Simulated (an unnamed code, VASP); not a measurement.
# Al2O3 (amorphous Al2O3): VASP beside the unnamed code

One calculation is typed for both programs; each brings its own data sets. How far apart do they land? Of the first pair: The structure shown is the start of the unnamed-code relaxation below; VASP solves that cell, so the two are compared at the walk's first step.

Method: plane waves, with VASP 6.6.1 beside it; PBE, in the unnamed code.

## Step 1: The starting structure

The cell holds 155 atoms: 62 Al and 93 O. Its edges and angles: a = 12.368 Å, b = 12.526 Å, c = 12.617 Å, α = 91.3°, β = 91.3°, γ = 90.2°. As first built, before any earlier steps moved the atoms or strained the cell (in the runner's words): 155 atoms (62 Al, 93 O) placed at random at 2.7 g/cm^3, melted at 5000 K for 10 ps at fixed volume with the Morse and Coulomb pair potential with partial charges (Pedone, Malavasi, Menziani, Cormack and Segre, J. Phys. Chem. B 110, 11780 (2006)). Quenched from 5000 K to 300 K at 20 K/ps and fixed volume, held 5 ps, then minimised at fixed cell.

## Step 2: unnamed code: relaxation, PBE

The unnamed code runs on its default PAW (the set named soft_2) files.

The two programs are compared at the cell with which this relaxation starts, whose forces are those of its first step.

Input file input.yaml:

```yaml
crystal:
  lattice:
    - [12.36766, -0.01913, -0.14262]
    - [-0.01913, 12.52485, -0.1482]
    - [-0.14262, -0.1482, 12.61545]
  atoms:
    - { symbol: Al, position: [0.31219, 0.67262, 0.01563] }
    - { symbol: Al, position: [0.85424, 0.93009, 0.46889] }
    - { symbol: Al, position: [0.19098, 0.59063, 0.81657] }
    - { symbol: Al, position: [0.43743, 0.88019, 0.53005] }
    - { symbol: Al, position: [0.02743, 0.75427, 0.68273] }
    - { symbol: Al, position: [0.57071, 0.34989, 0.94595] }
    - { symbol: Al, position: [0.94181, 0.8288, 0.89213] }
    - { symbol: Al, position: [0.05569, 0.58, 0.47609] }
    - { symbol: Al, position: [0.25308, 0.23875, 0.41326] }
    - { symbol: Al, position: [0.84355, 0.24914, 0.24354] }
    - { symbol: Al, position: [0.43104, 0.92697, 0.25976] }
    - { symbol: Al, position: [0.62644, 0.70625, 0.57848] }
    - { symbol: Al, position: [0.19175, 0.05426, 0.17567] }
    - { symbol: Al, position: [0.21004, 0.21809, 0.9792] }
    - { symbol: Al, position: [0.44414, 0.4339, 0.48967] }
    - { symbol: Al, position: [0.07852, 0.32243, 0.56899] }
    - { symbol: Al, position: [0.32288, 0.00853, 0.97021] }
    - { symbol: Al, position: [0.9391, 0.03054, 0.16834] }
    - { symbol: Al, position: [0.18844, 0.85425, 0.53108] }
    - { symbol: Al, position: [0.78454, 0.88238, 0.73968] }
    - { symbol: Al, position: [0.60994, 0.54747, 0.35009] }
    - { symbol: Al, position: [0.58331, 0.72548, 0.78488] }
    - { symbol: Al, position: [0.62113, 0.30635, 0.34025] }
    - { symbol: Al, position: [0.401, 0.65985, 0.24509] }
    - { symbol: Al, position: [0.75064, 0.92824, 0.02105] }
    - { symbol: Al, position: [0.27233, 0.0048, 0.39691] }
    - { symbol: Al, position: [0.04716, 0.17405, 0.76519] }
    - { symbol: Al, position: [0.46736, 0.19791, 0.47635] }
    - { symbol: Al, position: [0.07545, 0.41621, 0.27684] }
    - { symbol: Al, position: [0.2406, 0.1163, 0.6174] }
[... 119 atom lines left out ...]
    - { symbol: O, position: [0.82112, 0.41225, 0.51212] }
    - { symbol: O, position: [0.70661, 0.39491, 0.92643] }
    - { symbol: O, position: [0.59366, 0.34521, 0.21171] }
    - { symbol: O, position: [0.07808, 0.50657, 0.8571] }
    - { symbol: O, position: [0.74103, 0.60402, 0.59027] }
    - { symbol: O, position: [0.3343, 0.15227, 0.94298] }
kpoints:
  mp_grid: { grid: [1, 1, 1] }
hamiltonian:
  xc: pbe
scf:
  occupations: { method: fixed }
output:
  forces: true
  eigenvalues: true
  stress: true
relax:
  f_tol: 0.05
  max_steps: 70
```

Launch:

```sh
dft run input.yaml --threads 4 --pin off --max-ram 8192MiB --backend cpu --events-out ev --progress --plain --runs-dir out
```

Numbers of over 12 decimals in the logs are rounded to 6 here.

The program printed:

```text
Warning: output.stress: scf.convergence.dr2_threshold = 1e-7 eV (the SCF's general default) is looser than the 1.08e-8 eV advised for a printed stress (1e-10 eV for each atom of the cell: 155, of which 108 are counted). What an SCF threshold leaves in a stress goes as its square root, and in the free energy as the threshold itself, and one threshold admits the most on a small cell: [figures from the program's tests c [...]
Engine: dft, aarch64-unknown-linux-gnu
Pseudopotentials: kind: paw
Pseudopotential: Al, paw, valence charge 3, recommended cutoff 420 eV (normal), Al.paw
Pseudopotential: O, paw, valence charge 6, recommended cutoff 420 eV (normal), O.paw
Functional definition: PBE
  parameter kappa = 0.804
  parameter beta = 0.066725
  exchange = pbe_x(kappa = kappa, mu = beta*pi^2/3)
  correlation = pbe_c(beta = beta)
Crystal: 155 atoms, lattice volume = 1953.640 Å³
Basis set: ecut = 420 eV, 38183 PW (Γ), exchange–correlation on 180×180×180 points (8 copies of the dense FFT grid, shifted against one another)
Bands: 527, of which v1, the nominal top of the filled ones, is band 372 counted from 1 (371 counted from 0)
Symmetry: 1 space group operations
Space group: P1 (ITA 1), of the structure as read, at distance tolerance 1.3e-4 Å
k-points: 1
Non-local potential: Al, projectors of the file, l = 0: 2, l = 1: 2, l = 2: 1
Non-local potential: O, projectors of the file, l = 0: 2, l = 1: 2, l = 2: 1
PAW form: soft (Blöchl's): semilocal exchange-correlation on the pseudo side does not see the compensation charge
PAW one-centre angular grid: Al, 110 points (default); XC on 64 Gauss nodes
PAW one-centre angular grid: O, 110 points (default); XC on 64 Gauss nodes
Initial density: superposition of atomic densities (neutral atoms: chi_scale 0, normalization atom), corrected by the library's trained network
Initial wavefunctions: pseudopotential atomic-orbital guess
Functional: x = pbe(κ = 0.804, μ = 0.219515), c = pbe(β = 0.066725)
SCF iter   1: F=—  HF=-86307.336103 eV  |F-HF|=—  |Δ(HF+E_count)|=         —  Δρ=2.28e-3  dr2=1.76e-1  ethr=1.77e-3  ⟨swp⟩=5.0  Hψ=1900  notcnv=0  defer=150
preconditioner: auto → Resta (q_TF=auto, 2.323 Å⁻¹)  ε∞=3.3  [insulator: Δε(μ)=3.072 eV  Ē_g=15.046 eV  n_scr=428 (ndim 8)  ℏωp=22.9 eV  f_vac=0.078  ε∞_Penn≈3.3]
SCF iter   2: F=—  HF=-86307.317653 eV  |F-HF|=—  |Δ(HF+E_count)|=   1.84e-2  Δρ=1.28e-3  dr2=4.23e-2  ethr=2.36e-5  ⟨swp⟩=2.0  Hψ=981  notcnv=0  defer=153
SCF iter   3: F=—  HF=-86307.320815 eV  |F-HF|=—  |Δ(HF+E_count)|=   3.16e-3  Δρ=5.78e-4  dr2=1.23e-2  ethr=5.69e-6  ⟨swp⟩=3.0  Hψ=684  notcnv=0  defer=153
SCF iter   4: F=—  HF=-86307.319769 eV  |F-HF|=—  |Δ(HF+E_count)|=   1.05e-3  Δρ=1.83e-4  dr2=7.57e-4  ethr=1.65e-6  ⟨swp⟩=3.0  Hψ=663  notcnv=0  defer=153
SCF iter   5: F=—  HF=-86307.319952 eV  |F-HF|=—  |Δ(HF+E_count)|=   1.83e-4  Δρ=1.33e-4  dr2=2.82e-4  ethr=1.02e-7  ⟨swp⟩=2.0  Hψ=683  notcnv=0  defer=153
SCF iter   6: F=-86307.319937 eV  HF=-86307.319930 eV  |F-HF|=7.37e-6  |Δ(HF+E_count)|=   2.20e-5  Δρ=2.97e-5  dr2=1.91e-5  ethr=8.40e-9  ⟨swp⟩=18.0  Hψ=3440  notcnv=0
SCF 1 converged in 6 iterations: F = -86307.319937 eV  dr2 = 1.91e-5
  greatest PAW one-centre occupation: 0.862 electrons in one spin orbital (limit 2), on the O atom at site 72 (counted from 0), in its partial waves of l = 0
relax step   1: F+E_penalty+E_count = -86307.31993694 eV  Δ(F+E_penalty+E_count) = +0.000e0 eV  max|allowed force component| = 3.348e-1 eV/Å  Δτ_max = 0.0000 Å  (6 SCF iters, dr2 threshold 6.25e-5 eV, accepted)
Initial density: handed on by an earlier stage of this run
Initial wavefunctions: those handed on with the density
iter 1 solved again at ethr=7.02e-6 eV; its pass at ethr=3.10e-3 eV (dr2=5.23e-2 eV) is discarded
SCF iter   1: F=—  HF=-86307.475136 eV  |F-HF|=—  |Δ(HF+E_count)|=         —  Δρ=1.80e-3  dr2=5.59e-2  ethr=7.02e-6  ⟨swp⟩=3.0  Hψ=1518  notcnv=0  defer=152
[...]
- { symbol: Al, position: [0.768209, 0.470017, 0.629353] }
    - { symbol: Al, position: [0.668524, 0.818770, 0.409389] }
    - { symbol: Al, position: [0.174443, 0.631146, 0.232108] }
    - { symbol: Al, position: [0.654790, 0.093884, 0.857858] }
    - { symbol: Al, position: [0.852485, 0.663385, 0.520245] }
    - { symbol: Al, position: [0.995123, 0.0027251, 0.625690] }
    - { symbol: Al, position: [0.604560, 0.773907, 0.167612] }
    - { symbol: Al, position: [0.824094, 0.378854, 0.012727] }
    - { symbol: Al, position: [0.069710, 0.033413, 0.960728] }
    - { symbol: Al, position: [0.540810, 0.333727, 0.688879] }
    - { symbol: Al, position: [0.407913, 0.570212, 0.655530] }
    - { symbol: Al, position: [0.070240, 0.866747, 0.296441] }
    - { symbol: Al, position: [0.235606, 0.319212, 0.182542] }
    - { symbol: Al, position: [0.495581, 0.837952, 0.983218] }
    - { symbol: O, position: [0.096044, 0.586463, 0.100264] }
    - { symbol: O, position: [0.107236, 0.545479, 0.327881] }
    - { symbol: O, position: [0.556799, 0.980998, 0.250780] }
    - { symbol: O, position: [0.450004, 0.948972, 0.645371] }
    - { symbol: O, position: [0.903294, 0.345076, 0.897991] }
    - { symbol: O, position: [0.730817, 0.204011, 0.798994] }
    - { symbol: O, position: [0.767568, 0.288719, 0.361442] }
    - { symbol: O, position: [0.573410, 0.828624, 0.512902] }
    - { symbol: O, position: [0.323662, 0.786747, 0.542960] }
    - { symbol: O, position: [0.376059, 0.562569, 0.510472] }
    - { symbol: O, position: [0.298180, 0.634652, 0.147787] }
    - { symbol: O, position: [0.929406, 0.095194, 0.735206] }
    - { symbol: O, position: [0.806510, 0.269955, 0.103250] }
    - { symbol: O, position: [0.649754, 0.642070, 0.117474] }
    - { symbol: O, position: [0.716188, 0.00782678, 0.757448] }
    - { symbol: O, position: [0.497127, 0.304381, 0.824439] }
    - { symbol: O, position: [0.249673, 0.565711, 0.947003] }
    - { symbol: O, position: [0.809501, 0.884309, 0.902763] }
    - { symbol: O, position: [0.110097, 0.088582, 0.668858] }
    - { symbol: O, position: [0.296624, 0.580387, 0.730825] }
    - { symbol: O, position: [0.400326, 0.924524, 0.402348] }
    - { symbol: O, position: [0.839841, 0.496873, 0.082385] }
    - { symbol: O, position: [0.072253, 0.979226, 0.209423] }
    - { symbol: O, position: [0.863134, 0.437295, 0.730046] }
[...]
- { symbol: O, position: [0.458582, 0.699488, 0.016472] }
    - { symbol: O, position: [0.293133, 0.668477, 0.333749] }
    - { symbol: O, position: [0.818667, 0.411335, 0.509278] }
    - { symbol: O, position: [0.704215, 0.389438, 0.924633] }
    - { symbol: O, position: [0.593035, 0.353356, 0.218742] }
    - { symbol: O, position: [0.077992, 0.505454, 0.848383] }
    - { symbol: O, position: [0.742766, 0.602991, 0.590142] }
    - { symbol: O, position: [0.333574, 0.151759, 0.938445] }
```

Elapsed: 3.7 min, on 4 threads of Arm Neoverse V2, shared host; peak memory 2.8 GiB.

The column dr2 measures how far the density is from self-consistency, as an energy; F and HF (Harris–Foulkes) agree once it is small.

## Step 3: VASP: single point, PBE, start cell, pair 1

The same cell, functional and mesh now go to VASP, with its own data sets.

Lines of VASP's logs that name or quote its potential files are left out.

Input file INCAR:

```
SYSTEM = Al2O3
PREC = Accurate
ENCUT = 520
EDIFF = 1E-06
NELM = 120
ISMEAR = 0
SIGMA = 0.01
LREAL = Auto
ALGO = Normal
GGA = PE
NBANDS = 480
LORBIT = 11
LWAVE = .FALSE.
LCHARG = .FALSE.
ISIF = 2
LASPH = .TRUE.
GGA_COMPAT = .FALSE.
EFERMI = MIDGAP
```

Input file POSCAR:

```
Al2O3
1.0
   12.3676600000     -0.0191300000     -0.1426200000
   -0.0191300000     12.5248500000     -0.1482000000
   -0.1426200000     -0.1482000000     12.6154500000
Al O
62 93
Direct
    0.3121929876      0.6726219434      0.0156322237
    0.8542412913      0.9300894848      0.4688910150
    0.1909785410      0.5906313251      0.8165676945
    0.4374339087      0.8801879188      0.5300509037
    0.0274264219      0.7542689787      0.6827338081
    0.5707065317      0.3498889782      0.9459470500
    0.9418104069      0.8288028064      0.8921322328
    0.0556932740      0.5800007235      0.4760907524
    0.2530799340      0.2387483074      0.4132612598
    0.8435467404      0.2491390504      0.2435370156
    0.4310418832      0.9269685325      0.2597570384
    0.6264413571      0.7062531563      0.5784819237
    0.1917494841      0.0542603580      0.1756725837
    0.2100418247      0.2180893083      0.9792022481
    0.4441371887      0.4339026740      0.4896731565
    0.0785207312      0.3224331337      0.5689914523
    0.3228771094      0.0085319581      0.9702082105
    0.9391018685      0.0305403038      0.1683380919
    0.1884417856      0.8542465976      0.5310769662
    0.7845439321      0.8823761143      0.7396771257
    0.6099377474      0.5474677322      0.3500885057
    0.5833130815      0.7254759870      0.7848794655
    0.6211269334      0.3063515306      0.3402483796
    0.4010036797      0.6598476682      0.2450868236
    0.7506398963      0.9282409734      0.0210473328
    0.2723311133      0.0048009521      0.3969062827
    0.0471601695      0.1740462658      0.7651902738
    0.4673578752      0.1979134130      0.4763512477
    0.0754503939      0.4162102414      0.2768385664
    0.2406015381      0.1162968855      0.6173976980
[... 119 atom lines left out ...]
    0.8211193322      0.4122527581      0.5121183864
    0.7066075382      0.3949120339      0.9264277002
    0.5936610581      0.3452123014      0.2117109103
    0.0780770467      0.5065702116      0.8571005437
    0.7410325781      0.6040195079      0.5902684214
    0.3342993757      0.1522688974      0.9429821392
```

Input file KPOINTS:

```
Automatic mesh
0
Gamma
1 1 1
0 0 0
```

Potentials, in the order of the species: Al and O (PBE family, release 64).

Launch:

```sh
export OMP_NUM_THREADS=4
mpirun -np 1 vasp_gam
```

The program printed:

```text
[banner, memory and clock lines left out]
running    1 mpi-ranks, on    1 nodes
[...]
Offloading initialized ...    1 GPUs detected
[...]
LDA part: xc-table for (Slater+PW92), standard interpolation
 POSCAR, INCAR and KPOINTS ok, starting setup
[...]
entering main loop
       N       E                     dE             d eps       ncg     rms          rms(c)
DAV:   1     0.631138952330E+04    0.63114E+04   -0.42745E+05   984   0.151E+03
DAV:   2    -0.692479441033E+03   -0.70039E+04   -0.67628E+04  1176   0.354E+02
DAV:   3    -0.129582784934E+04   -0.60335E+03   -0.59877E+03  1128   0.109E+02
DAV:   4    -0.130802082644E+04   -0.12193E+02   -0.12137E+02  1136   0.170E+01
[...]
DAV:  16    -0.113793388720E+04    0.12473E-04   -0.15141E-04  1136   0.364E-02    0.204E-02
DAV:  17    -0.113793388504E+04    0.21578E-05   -0.74553E-05  1160   0.169E-02    0.884E-03
DAV:  18    -0.113793388533E+04   -0.29441E-06   -0.94134E-06  1096   0.526E-03
   1 F= -.11379339E+04 E0= -.11379339E+04  d E =0.000000E+00
```

OUTCAR, selected parts (step 3):

```text
  Total      -55.1534840    -54.7676859    -56.3577766      0.0899513     -0.0833783     -0.3061967
  in kB      -45.2312848    -44.9148924    -46.2189233      0.0737690     -0.0683784     -0.2511114
  external PRESSURE =     -45.4550335 kB  Pullay stress =       0.0000000 kB

  FREE ENERGIE OF THE ION-ELECTRON SYSTEM (eV)
  ---------------------------------------------------
  free  energy   TOTEN  =     -1137.9338853343 eV

  energy  without entropy=    -1137.9338853343  energy(sigma->0) =    -1137.93388533

[... 3 further parts left out ...]
[key lines of the parts left out:]
E-fermi :   4.4082
```

The run ends at a pressure of -4.55 GPa, with forces up to 0.35 eV/Å.

## Step 4: Side by side

Known differences besides the potentials themselves: fixed occupations in the unnamed code, narrow Gaussian smearing in VASP; the cutoff is 420 eV in the unnamed code and 520 eV in VASP (PREC = Accurate, projectors in real space). Total energies have different zeros and are not compared.

Forces on 10 of the 155 atoms, those with the largest forces and the largest differences (eV/Å; atoms numbered as in POSCAR):

| atom | unnamed code x, y, z | VASP x, y, z |
| --- | --- | --- |
| Al23 | 0.015, -0.005, -0.130 | 0.035, -0.015, -0.103 |
| Al34 | 0.017, 0.105, -0.091 | 0.011, 0.084, -0.062 |
| Al47 | 0.038, 0.003, -0.147 | 0.044, 0.007, -0.116 |
| O67 | -0.155, 0.230, -0.055 | -0.158, 0.237, -0.051 |
| O110 | -0.223, 0.197, 0.110 | -0.221, 0.196, 0.106 |
| O112 | 0.174, -0.065, 0.225 | 0.171, -0.052, 0.208 |
| O120 | 0.233, 0.195, 0.035 | 0.231, 0.190, 0.036 |
| O125 | -0.060, -0.128, -0.335 | -0.061, -0.124, -0.320 |
| O131 | 0.237, -0.194, 0.161 | 0.232, -0.193, 0.149 |
| O152 | -0.184, 0.093, 0.234 | -0.183, 0.096, 0.218 |

The forces differ by 9.3 meV/Å r.m.s., which is 10.6 % of the r.m.s. force of 0.088 eV/Å (both taken over all components).

## Step 5: unnamed code: relaxation, PBE

This run makes the geometry at which the two programs are then compared.

The structure compared here is the end of the unnamed-code relaxation.

This is the run of step 2 again, met here at its other cell.

## Step 6: VASP: single point, PBE, relaxed atoms in a fixed cell, pair 2

The same cell, functional and mesh now go to VASP, with its own data sets.

Changes to INCAR since step 3:

```diff
@@ -2,3 +2,3 @@
 PREC = Accurate
-ENCUT = 520
+ENCUT = 600
 EDIFF = 1E-06
```

Input file POSCAR:

```
Al2O3
1.0
   12.3676600000     -0.0191300000     -0.1426200000
   -0.0191300000     12.5248500000     -0.1482000000
   -0.1426200000     -0.1482000000     12.6154500000
Al O
62 93
Direct
    0.3109400000      0.6735200000      0.0158400000
    0.8544800000      0.9293300000      0.4664400000
    0.1904600000      0.5903700000      0.8175300000
    0.4377800000      0.8778200000      0.5295500000
    0.0280400000      0.7557900000      0.6831500000
    0.5688800000      0.3490600000      0.9485300000
    0.9425600000      0.8310700000      0.8944300000
    0.0558600000      0.5783700000      0.4769100000
    0.2517100000      0.2396200000      0.4160200000
    0.8410700000      0.2466900000      0.2426300000
    0.4304400000      0.9274400000      0.2652000000
    0.6271700000      0.7044900000      0.5774000000
    0.1950500000      0.0521600000      0.1716900000
    0.2109000000      0.2181300000      0.9779300000
    0.4438700000      0.4349100000      0.4929800000
    0.0766500000      0.3212200000      0.5693700000
    0.3236300000      0.0088900000      0.9664500000
    0.9420500000      0.0298100000      0.1678500000
    0.1899200000      0.8561500000      0.5305000000
    0.7880500000      0.8804600000      0.7357400000
    0.6092100000      0.5466300000      0.3494400000
    0.5851800000      0.7263000000      0.7842400000
    0.6212600000      0.3083100000      0.3431800000
    0.3998100000      0.6612300000      0.2449600000
    0.7492600000      0.9297800000      0.0206800000
    0.2705200000      0.0076600000      0.3980100000
    0.0477300000      0.1718600000      0.7638900000
    0.4657400000      0.2010000000      0.4757100000
    0.0762900000      0.4147600000      0.2780700000
    0.2398700000      0.1164100000      0.6173800000
[... 119 atom lines left out ...]
    0.8186700000      0.4113300000      0.5092800000
    0.7042200000      0.3894400000      0.9246300000
    0.5930300000      0.3533600000      0.2187400000
    0.0779900000      0.5054500000      0.8483800000
    0.7427700000      0.6029900000      0.5901400000
    0.3335700000      0.1517600000      0.9384500000
```

KPOINTS is that of step 3.

The program printed:

```text
[... set-up lines as in an earlier step ...]
 entering main loop
       N       E                     dE             d eps       ncg     rms          rms(c)
DAV:   1     0.688530320941E+04    0.68853E+04   -0.45892E+05   960   0.168E+03
DAV:   2    -0.639652907368E+03   -0.75250E+04   -0.72710E+04  1200   0.372E+02
DAV:   3    -0.129725271645E+04   -0.65760E+03   -0.65285E+03  1128   0.116E+02
DAV:   4    -0.131080707190E+04   -0.13554E+02   -0.13495E+02  1152   0.181E+01
[...]
DAV:  16    -0.113849178882E+04    0.90084E-05   -0.14988E-04  1144   0.362E-02    0.195E-02
DAV:  17    -0.113849178657E+04    0.22480E-05   -0.79950E-05  1136   0.180E-02    0.952E-03
DAV:  18    -0.113849178664E+04   -0.73182E-07   -0.95105E-06  1120   0.532E-03
   1 F= -.11384918E+04 E0= -.11384918E+04  d E =0.000000E+00
```

From OUTCAR (step 6):

```text
  Total      -40.1314624    -40.0640931    -35.1677387     -0.7709378      2.1870394     -1.2686402
  in kB      -32.9117487    -32.8564993    -28.8410068     -0.6322449      1.7935875     -1.0404098
  external PRESSURE =     -31.5364182 kB  Pullay stress =       0.0000000 kB

  FREE ENERGIE OF THE ION-ELECTRON SYSTEM (eV)
  ---------------------------------------------------
  free  energy   TOTEN  =     -1138.4917866424 eV

  energy  without entropy=    -1138.4917866424  energy(sigma->0) =    -1138.49178664

[... 1 part as in an earlier step ...]

[... 2 further parts left out ...]
[key lines of the parts left out:]
E-fermi :   4.3877
```

The run ends at a pressure of -3.15 GPa, with forces up to 0.046 eV/Å.

## Step 7: Side by side

What differs besides the data sets and the points named for the pairs above, as far as they apply: the cutoff is 420 eV in the unnamed code and 600 eV in VASP (PREC = Accurate, projectors in real space). Total energies have different zeros and are not compared.

Both answers:

| quantity | unnamed code | VASP | difference |
| --- | --- | --- | --- |
| pressure (GPa) | -2.86 | -3.15 | +0.29 |
| gap on the k mesh (eV) | 3.084 | 3.066 | +0.018 |

The largest component of a force difference here is 34 meV/Å. A gap on the mesh is an upper bound, since the band edges may lie between its points.

## Step 8: What came out

* r.m.s. force difference (single point, PBE, start cell, pair 1): 9.3 meV/Å
* difference in gap on the k mesh (single point, PBE, relaxed atoms in a fixed cell, pair 2): 0.018 eV
* r.m.s. force difference (single point, PBE, relaxed atoms in a fixed cell, pair 2): 9.5 meV/Å

What this shows: The r.m.s. force difference is 9.5 meV/Å (single point, PBE, relaxed atoms in a fixed cell, pair 2), within the 12 meV/Å picked in this series as the mark of a large difference. How closely two codes agree says nothing of how well the functional describes the real material.

[Lines on the potential files, build, host, timing and source positions are cut from VASP's logs without a mark.]

[Logs are printed without paths, hosts, clocks, repeated set-up lines and the standing remarks that a program may print on its own settings, such as how far it seeks lower states.]

[Hosts, paths, dates, database ids (printed as entryN), source tags and the programs' standing remarks are cut or masked in the printed files.]

[VASP runs that did not converge can be left out without a line of their own.]
